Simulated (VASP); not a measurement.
# BaMn2P2: input slips in a magnetic run and what they do

Some runs on the magnet BaMn2P2 get a fault in the input on purpose. Which of them show, and how? The starting structure is a measured crystal structure from the Crystallography Open Database. The reference starts from antiferromagnetic moments, in one pattern that fits into this cell.

Main program and level: VASP 6.6.1; Kohn-Sham DFT with plane waves and PAW; PBEsol.

### 1. Set-up

Symmetry: I4/mmm, No. 139, tetragonal system. Conventional cell: a = 4.037 Å, b = 4.037 Å, c = 13.061 Å, α = 90.00°, β = 90.00°, γ = 90.00°. Nearest to Ba lie 8 P at 3.41 Å. Nearest to Mn lie 4 P at 2.46 Å. P has 4 Mn at 2.46 Å and 4 Ba at 3.41 Å nearest. Farther neighbours are not listed.

Structure file:

```
Ba Mn P
1.0
    -2.01850    2.01850    6.53050
     2.01850   -2.01850    6.53050
     2.01850    2.01850   -6.53050
Ba Mn P
1 2 2
Cartesian
  0.0000 0.0000 0.0000
  2.0185 0.0000 3.2652
  0.0000 2.0185 3.2652
  0.0000 0.0000 8.3982
  0.0000 0.0000 4.6628
```

### 2. Reference run

INCAR

```
SYSTEM = BaMn2P2
PREC = Accurate
ENCUT = 400
EDIFF = 1E-06
NELM = 150
ISMEAR = 1
SIGMA = 0.1
LREAL = .FALSE.
ALGO = Normal
GGA = PS
NBANDS = 31
ISPIN = 2
MAGMOM = 0 4 -4 0 0
LMAXMIX = 4
LORBIT = 11
LWAVE = .FALSE.
LCHARG = .FALSE.
KPAR = 4
```

POSCAR

```
BaMn2P2
1.0
   -2.0185000000      2.0185000000      6.5305000000
    2.0185000000     -2.0185000000      6.5305000000
    2.0185000000      2.0185000000     -6.5305000000
Ba Mn P
1 2 2
Direct
    0.0000000000      0.0000000000      0.0000000000
    0.2500000000      0.7500000000      0.5000000000
    0.7500000000      0.2500000000      0.5000000000
    0.6430000000      0.6430000000      0.0000000000
    0.3570000000      0.3570000000      0.0000000000
```

KPOINTS

```
Automatic mesh
0
Gamma
10 10 10
0 0 0
```

PAW data sets: Ba_sv, Mn_pv and P (PBE family, release 64).

On the command line:

```bash
> mpirun -np 4 vasp_std
```

The program printed:

```text
[banner, memory and clock lines left out]
running    4 mpi-ranks, on    1 nodes
 distrk:  each k-point on    1 cores,    4 groups
 distr:  one band on    1 cores,    1 groups

 POSCAR found type information on POSCAR BaMnP
 POSCAR found :  3 types and       5 ions
|                                                                             |
|               ----> ADVICE to this user running VASP <----                  |
|                                                                             |
|     You enforced a specific xc type in the INCAR file but a different       |
|     [... a line on the potential file left out ...]
|     I HOPE YOU KNOW WHAT YOU ARE DOING!                                     |
|                                                                             |

 LDA part: xc-table for (Slater+PW92), standard interpolation
 POSCAR, INCAR and KPOINTS ok, starting setup
 FFT: planning ... GRIDC
 FFT: planning ... GRID_SOFT
 FFT: planning ... GRID
 WAVECAR not read
 entering main loop
       N       E                     dE             d eps       ncg     rms          rms(c)
DAV:   1     0.387552646643E+03    0.38755E+03   -0.21119E+04 13896   0.125E+03
DAV:   2    -0.110889044821E+02   -0.39864E+03   -0.38103E+03 13680   0.365E+02
DAV:   3    -0.402152463306E+02   -0.29126E+02   -0.28078E+02 16486   0.102E+02
DAV:   4    -0.411400545567E+02   -0.92481E+00   -0.91717E+00 16864   0.164E+01
DAV:   5    -0.411683688017E+02   -0.28314E-01   -0.28299E-01 17214   0.270E+00    0.226E+01
DAV:   6    -0.484101433227E+02   -0.72418E+01   -0.11413E+02 16953   0.768E+01    0.435E+01
DAV:   7    -0.359006010928E+02    0.12510E+02   -0.69476E+01 15825   0.631E+01    0.109E+01
DAV:   8    -0.365643215672E+02   -0.66372E+00   -0.45767E+00 14995   0.105E+01    0.563E+00
DAV:   9    -0.365401675312E+02    0.24154E-01   -0.66572E-01 17488   0.588E+00    0.328E+00
DAV:  10    -0.365630363895E+02   -0.22869E-01   -0.46506E-01 18333   0.510E+00    0.169E+00
DAV:  11    -0.365629605822E+02    0.75807E-04   -0.49115E-02 14218   0.160E+00    0.968E-01
DAV:  12    -0.365633653260E+02   -0.40474E-03   -0.16963E-02 18146   0.995E-01    0.264E-01
DAV:  13    -0.365633857504E+02   -0.20424E-04   -0.38382E-03 16644   0.420E-01    0.819E-02
DAV:  14    -0.365634161789E+02   -0.30429E-04   -0.17828E-04 15173   0.805E-02    0.658E-02
DAV:  15    -0.365634206160E+02   -0.44371E-05   -0.40792E-05 16536   0.462E-02    0.230E-02
DAV:  16    -0.365634215434E+02   -0.92739E-06   -0.87835E-06 14736   0.159E-02
   1 F= -.36563422E+02 E0= -.36563713E+02  d E =0.873207E-03  mag=     0.0000
```

Elapsed: 2.6 min, on 4 MPI ranks of Intel Xeon 6975P-C (Granite Rapids), shared host; peak memory 2.6 GiB; 10 min of CPU time.

Lines that name or quote the potential files are left out of all logs, and their timing lines are given in words.

From OUTCAR (step 2):

```text
ion  position               nearest neighbor table
   1  0.000  0.000  0.000-   4 3.41   4 3.41   4 3.41   5 3.41   4 3.41   5 3.41   5 3.41   5 3.41
                             2 3.84   3 3.84   3 3.84   2 3.84   3 3.84   2 3.84   2 3.84   3 3.84
   2  0.250  0.750  0.500-   5 2.46   4 2.46   5 2.46   4 2.46   3 2.85   3 2.85   3 2.85   3 2.85
                             1 3.84   1 3.84   1 3.84   1 3.84
   3  0.750  0.250  0.500-   5 2.46   4 2.46   5 2.46   4 2.46   2 2.85   2 2.85   2 2.85   2 2.85
                             1 3.84   1 3.84   1 3.84   1 3.84
   4  0.643  0.643  0.000-   2 2.46   3 2.46   2 2.46   3 2.46   1 3.41   1 3.41   1 3.41   1 3.41

  LATTYP: Found a body centered tetragonal cell.
 ALAT       =     4.0370000000
 C/A-ratio  =     3.2353232598

 Subroutine GETGRP returns: Found 16 space group operations
 (whereof 16 operations were pure point group operations)

The static configuration has the point symmetry D_4h.

 Found    102 irreducible k-points:

   k-points           NKPTS =    102   k-points in BZ     NKDIM =    102   number of bands    NBANDS=     31

   dimension x,y,z NGX =    48 NGY =   48 NGZ =   48
   dimension x,y,z NGXF=    96 NGYF=   96 NGZF=   96

   ENCUT  =  400.0 eV  29.40 Ry    5.42 a.u.  11.62 11.62 11.62*2*pi/ulx,y,z

   NELECT =      46.0000    total number of electrons

 k-points in reciprocal lattice and weights: Automatic mesh
   0.00000000  0.00000000  0.00000000       0.001
   0.10000000 -0.00000000  0.00000000       0.008
   0.20000000 -0.00000000  0.00000000       0.008
   0.30000000 -0.00000000  0.00000000       0.008
   0.40000000 -0.00000000  0.00000000       0.008
   0.50000000 -0.00000000  0.00000000       0.004
   0.10000000  0.10000000  0.00000000       0.008
   0.20000000  0.10000000  0.00000000       0.016
   0.30000000  0.10000000  0.00000000       0.016
[...]
-0.40000000 -0.40000000  0.40000000       0.002
   0.50000000  0.50000000  0.50000000       0.001

 average (electrostatic) potential at core
       1 -34.6318       2 -69.1167       3 -69.1167       4 -82.6681       5 -82.6681

 E-fermi :   5.4291

 spin component 1
 k-point     1 :       0.0000    0.0000    0.0000
  band No.  band energies     occupation
    ...
     19       3.0191      1.00000
     20       3.2385      1.00000
     21       5.2840      1.02977
     22       5.2840      1.02977
     23       5.4269      0.51872
     24       5.7617     -0.00001
     25       5.8023     -0.00000
     26       6.7880     -0.00000
     27       7.4512      0.00000
     28       7.7759      0.00000
    ...

 k-point     2 :       0.1000   -0.0000    0.0000
  band No.  band energies     occupation
    ...
     19       3.1275      1.00000
     20       3.2933      1.00000
     21       4.9247      1.00000
     22       5.2302      1.00828
     23       5.3759      0.88719
     24       5.7972     -0.00000
     25       6.0204     -0.00000
     26       6.7786     -0.00000
     27       7.3733     -0.00000
     28       7.7447      0.00000
    ...

 k-point     3 :       0.2000   -0.0000    0.0000
  band No.  band energies     occupation
    ...
     19       3.3365      1.00000
     20       3.3478      1.00000
     21       4.4226      1.00000
     22       5.0757      1.00000
     23       5.1529      1.00033
     24       5.9599     -0.00000
     25       6.1747     -0.00000
     26       6.7853     -0.00000
     27       7.3694     -0.00000
     28       7.4981      0.00000
    ...

 k-point     4 :       0.3000   -0.0000    0.0000
  band No.  band energies     occupation
    ...
     19       3.3164      1.00000
     20       3.6027      1.00000
     21       4.0674      1.00000
     22       4.8515      1.00000
     23       4.8982      1.00000
     24       6.0216     -0.00000
     25       6.1963     -0.00000
     26       6.8029     -0.00000
     27       7.2724     -0.00000
     28       7.3484     -0.00000
    ...

 k-point     5 :       0.4000   -0.0000    0.0000
  band No.  band energies     occupation
    ...
     19       3.2291      1.00000
     20       3.8390      1.00000
     21       3.8511      1.00000
     22       4.6128      1.00000
     23       4.7579      1.00000
     24       5.9262     -0.00000
     25       6.2901     -0.00000
     26       6.7050     -0.00000
     27       7.1724     -0.00000
     28       7.3459     -0.00000
    ...

 k-point     6 :       0.5000   -0.0000    0.0000
  band No.  band energies     occupation
    ...
     19       3.1552      1.00000
     20       3.7312      1.00000
     21       3.9891      1.00000
     22       4.4771      1.00000
     23       4.7378      1.00000
     24       5.8827     -0.00000
     25       6.3206     -0.00000
     26       6.6397     -0.00000
     27       7.0743     -0.00000
     28       7.4592      0.00000
    ...

  Total       -4.9269716     -4.9269716     -4.5824330      0.0000000      0.0000000      0.0000000
  in kB      -74.1697321    -74.1697321    -68.9831111      0.0000000      0.0000000      0.0000000
  external PRESSURE =     -72.4408584 kB  Pullay stress =       0.0000000 kB

  energy-cutoff  :      400.00
  volume of cell :      106.43
      direct lattice vectors                 reciprocal lattice vectors
    -2.018500000  2.018500000  6.530500000     0.000000000  0.247708695  0.076563816
     2.018500000 -2.018500000  6.530500000     0.247708695  0.000000000  0.076563816
     2.018500000  2.018500000 -6.530500000     0.247708695  0.247708695  0.000000000

 POSITION                                       TOTAL-FORCE (eV/Angst)
 -----------------------------------------------------------------------------------
      0.00000      0.00000      0.00000         0.000000      0.000000      0.000000
      2.01850     -0.00000      3.26525         0.000000      0.000000     -0.000000
     -0.00000      2.01850      3.26525         0.000000      0.000000     -0.000000
      0.00000      0.00000      8.39822         0.000000      0.000000      0.990133
      0.00000      0.00000      4.66278        -0.000000     -0.000000     -0.990133
 -----------------------------------------------------------------------------------
    total drift:                                0.000000     -0.000000      0.000000

  FREE ENERGIE OF THE ION-ELECTRON SYSTEM (eV)
  ---------------------------------------------------
  free  energy   TOTEN  =       -36.5634215434 eV

  energy  without entropy=      -36.5642947507  energy(sigma->0) =      -36.56371261

 total charge
# of ion       s       p       d       tot
------------------------------------------
    1        2.004   5.582   0.310   7.896
    2        0.289   6.265   5.011  11.565
    3        0.289   6.265   5.011  11.565
    4        1.022   1.469   0.000   2.491
    5        1.022   1.469   0.000   2.491
--------------------------------------------------
tot          4.626  21.051  10.331  36.008

 magnetization (x)
# of ion       s       p       d       tot
------------------------------------------
    1        0.000   0.000   0.000   0.000
    2        0.038   0.051   3.280   3.369
    3       -0.038  -0.051  -3.280  -3.369
    4        0.000   0.000   0.000   0.000
    5        0.000   0.000   0.000   0.000
--------------------------------------------------
tot         -0.000   0.000   0.000  -0.000

[... 1 further part left out ...]
```

The PAW data sets were made with PBE, which is usual practice but a small mismatch for other functionals. At this level the cell is under a tension of 7.2 GPa, so at these settings it is away from equilibrium. Methfessel-Paxton smearing is not meant for a cell with a gap.

Reference: the moments inside the Mn spheres have a mean size of 3.37 μB, and the cell carries 0.00 μB, with a gap of 0.05 eV on the mesh.

### 3. Run with a k mesh far too coarse

A slip made on purpose: a k mesh far too coarse. Against step 2 the input has a 1×1×1 mesh (also changed: NELM, NCORE and KPAR).

Edit INCAR of step 2 so:

```diff
@@ -4,3 +4,3 @@
 EDIFF = 1E-06
-NELM = 150
+NELM = 60
 ISMEAR = 1
@@ -17,2 +17,2 @@
 LCHARG = .FALSE.
-KPAR = 4
+NCORE = 4
```

POSCAR is that of step 2.

KPOINTS

```
Automatic mesh
0
Gamma
1 1 1
0 0 0
```

On the command line:

```bash
> mpirun -np 4 vasp_std
```

The program printed:

```text
[banner, memory and clock lines left out]
running    4 mpi-ranks, on    1 nodes
[...]
[... a notice as in an earlier step ...]

 LDA part: xc-table for (Slater+PW92), standard interpolation
 POSCAR, INCAR and KPOINTS ok, starting setup
[...]
entering main loop
       N       E                     dE             d eps       ncg     rms          rms(c)
DAV:   1     0.409765094746E+03    0.40977E+03   -0.20738E+04   132   0.125E+03
DAV:   2    -0.453053994747E+01   -0.41430E+03   -0.39830E+03   139   0.365E+02
DAV:   3    -0.337296882363E+02   -0.29199E+02   -0.28020E+02   152   0.102E+02
DAV:   4    -0.348280200996E+02   -0.10983E+01   -0.10565E+01   168   0.189E+01
[...]
DAV:  28    -0.303496375338E+02    0.10722E-05   -0.10622E-06    78   0.153E-02    0.155E-02
DAV:  29    -0.303496347198E+02    0.28140E-05   -0.20902E-05   154   0.716E-02    0.123E-02
DAV:  30    -0.303496338513E+02    0.86851E-06   -0.80224E-06   138   0.386E-02
   1 F= -.30349634E+02 E0= -.30337692E+02  d E =-.358257E-01  mag=     0.0000
```

It took 7.4 s on 4 MPI ranks; peak memory 0.73 GiB; 28 s of CPU time.

From OUTCAR (step 3):

```text
  Total       -5.9490910     -5.9490910    -17.3047621      0.0000000     -0.0000000      0.0000000
  in kB      -89.5565315    -89.5565315   -260.5027318      0.0000000     -0.0000000      0.0000000
  external PRESSURE =    -146.5385983 kB  Pullay stress =       0.0000000 kB

 POSITION                                       TOTAL-FORCE (eV/Angst)
 -----------------------------------------------------------------------------------
      0.00000      0.00000      0.00000         0.000000      0.000000      0.000000
      2.01850     -0.00000      3.26525         0.000000      0.000000      0.000000
     -0.00000      2.01850      3.26525         0.000000      0.000000      0.000000
      0.00000      0.00000      8.39822        -0.000000     -0.000000      4.026747
      0.00000      0.00000      4.66278        -0.000000     -0.000000     -4.026747
 -----------------------------------------------------------------------------------
    total drift:                                0.000000     -0.000000      0.000000

  FREE ENERGIE OF THE ION-ELECTRON SYSTEM (eV)
  ---------------------------------------------------
  free  energy   TOTEN  =       -30.3496338513 eV

  energy  without entropy=      -30.3138081513  energy(sigma->0) =      -30.33769195

 magnetization (x)
# of ion       s       p       d       tot
------------------------------------------
    1        0.000   0.000   0.000   0.000
    2        0.000   0.000   0.000   0.000
    3       -0.000  -0.000  -0.000  -0.000
    4        0.000   0.000   0.000   0.000
    5        0.000   0.000   0.000   0.000
--------------------------------------------------
tot          0.000   0.000   0.000   0.000

[... 1 part as in an earlier step ...]

[... 2 further parts left out ...]
[key lines of the parts left out:]
E-fermi :   5.8625
```

A k mesh far too coarse: the moments inside the Mn spheres have a mean size of 0.00 μB, and the cell carries 0.00 μB.

### 4. Run with a list of starting moments that is one short

A slip made on purpose: a list of starting moments that is one short. Against step 2 the input has MAGMOM = 1 1 1 1 (also changed: NELM).

Edit INCAR of step 3 so:

```diff
@@ -12,3 +12,3 @@
 ISPIN = 2
-MAGMOM = 0 4 -4 0 0
+MAGMOM = 1 1 1 1
 LMAXMIX = 4
@@ -17,2 +17,2 @@
 LCHARG = .FALSE.
-NCORE = 4
+KPAR = 4
```

POSCAR is that of step 3.

KPOINTS

```
Automatic mesh
0
Gamma
10 10 10
0 0 0
```

On the command line:

```bash
> mpirun -np 4 vasp_std
```

The program printed:

```text
running    4 mpi-ranks, on    1 nodes
[...]
-----------------------------------------------------------------------------
|                                                                             |
|     EEEEEEE  RRRRRR   RRRRRR   OOOOOOO  RRRRRR      ###     ###     ###     |
|     E        R     R  R     R  O     O  R     R     ###     ###     ###     |
|     E        R     R  R     R  O     O  R     R     ###     ###     ###     |
|     EEEEE    RRRRRR   RRRRRR   O     O  RRRRRR       #       #       #      |
|     E        R   R    R   R    O     O  R   R                               |
|     E        R    R   R    R   O     O  R    R      ###     ###     ###     |
|     EEEEEEE  R     R  R     R  OOOOOOO  R     R     ###     ###     ###     |
|                                                                             |
|     ERROR: You have set 4 value(s) for MAGMOM; however for                  |
|     spin-polarized calculations (ISPIN=2), MAGMOM has to be a list of       |
|     NIONS values. NIONS=5 in your calculation.                              |
|                                                                             |
|       ---->  I REFUSE TO CONTINUE WITH THIS SICK JOB ... BYE!!! <----       |
|                                                                             |
 -----------------------------------------------------------------------------

1
1
1
1
```

The job ended after 3.6 s (4 MPI ranks).

VASP stopped with this message: “ERROR: You have set 4 value(s) for MAGMOM; however for spin-polarized calculations (ISPIN=2), MAGMOM has to be a list of NIONS values. NIONS=5 in your calculation”.

### 5. Run with a total moment fixed by a leftover tag

A slip made on purpose: a total moment fixed by a leftover tag. Against step 2 the input has NUPDOWN = 2 (also changed: NELM).

Edit INCAR of step 4 so:

```diff
@@ -12,3 +12,3 @@
 ISPIN = 2
-MAGMOM = 1 1 1 1
+MAGMOM = 0 4 -4 0 0
 LMAXMIX = 4
@@ -18 +18,2 @@
 KPAR = 4
+NUPDOWN = 2
```

POSCAR is that of step 4.

KPOINTS is that of step 4.

On the command line:

```bash
> mpirun -np 4 vasp_std
```

The program printed:

```text
[banner, memory and clock lines left out]
running    4 mpi-ranks, on    1 nodes
[...]
[... a notice as in an earlier step ...]

 LDA part: xc-table for (Slater+PW92), standard interpolation
 POSCAR, INCAR and KPOINTS ok, starting setup
[...]
entering main loop
       N       E                     dE             d eps       ncg     rms          rms(c)
DAV:   1     0.388264367737E+03    0.38826E+03   -0.21119E+04 13896   0.125E+03
DAV:   2    -0.103057402639E+02   -0.39857E+03   -0.38161E+03 13680   0.365E+02
DAV:   3    -0.395359727890E+02   -0.29230E+02   -0.28094E+02 16486   0.102E+02
DAV:   4    -0.404834782126E+02   -0.94751E+00   -0.93445E+00 16864   0.165E+01
[...]
DAV:  15    -0.356781899360E+02   -0.17149E-04   -0.72038E-05 17345   0.701E-02    0.185E-02
DAV:  16    -0.356781926017E+02   -0.26657E-05   -0.91496E-06 12983   0.192E-02    0.104E-02
DAV:  17    -0.356781923644E+02    0.23731E-06   -0.48345E-07  9103   0.427E-03
   1 F= -.35678192E+02 E0= -.35677424E+02  d E =-.230635E-02  mag=    -0.0000
```

Wall time 2.2 min (4 MPI ranks); peak memory 2.6 GiB; 8.8 min of CPU time.

Parts of OUTCAR (step 5):

```text
  Total       -7.0625723     -7.0625723     -6.7802736      0.0000000      0.0000000      0.0000000
  in kB     -106.3186757   -106.3186757   -102.0690022      0.0000000      0.0000000      0.0000000
  external PRESSURE =    -104.9021179 kB  Pullay stress =       0.0000000 kB

 POSITION                                       TOTAL-FORCE (eV/Angst)
 -----------------------------------------------------------------------------------
      0.00000      0.00000      0.00000         0.000000      0.000000      0.000000
      2.01850     -0.00000      3.26525         0.000000      0.000000     -0.000000
     -0.00000      2.01850      3.26525         0.000000      0.000000     -0.000000
      0.00000      0.00000      8.39822        -0.000000     -0.000000      1.562561
      0.00000      0.00000      4.66278        -0.000000     -0.000000     -1.562561
 -----------------------------------------------------------------------------------
    total drift:                                0.000000     -0.000000      0.000000

  FREE ENERGIE OF THE ION-ELECTRON SYSTEM (eV)
  ---------------------------------------------------
  free  energy   TOTEN  =       -35.6781923644 eV

  energy  without entropy=      -35.6758860123  energy(sigma->0) =      -35.67742358

 magnetization (x)
# of ion       s       p       d       tot
------------------------------------------
    1        0.000   0.000   0.000   0.000
    2        0.030   0.038   2.672   2.740
    3       -0.030  -0.038  -2.672  -2.740
    4        0.000   0.000   0.000   0.000
    5        0.000   0.000   0.000   0.000
--------------------------------------------------
tot          0.000   0.000   0.000   0.000

[... 2 parts as in an earlier step ...]

[... 1 further part left out ...]
[key lines of the parts left out:]
E-fermi :   4.7017
```

A total moment fixed by a leftover tag: the moments inside the Mn spheres have a mean size of 2.74 μB, and the cell carries 0.00 μB.

(Continued in part 2 of 2.)

[Lines on the potential files, build, host, timing and source positions are cut from VASP's logs without a mark.]

[Logs are printed without paths, hosts, clocks, repeated set-up lines and the standing remarks that a program may print on its own settings, such as how far it seeks lower states.]

[Hosts, paths, dates, database ids (printed as entryN), source tags and the programs' standing remarks are cut or masked in the printed files.]
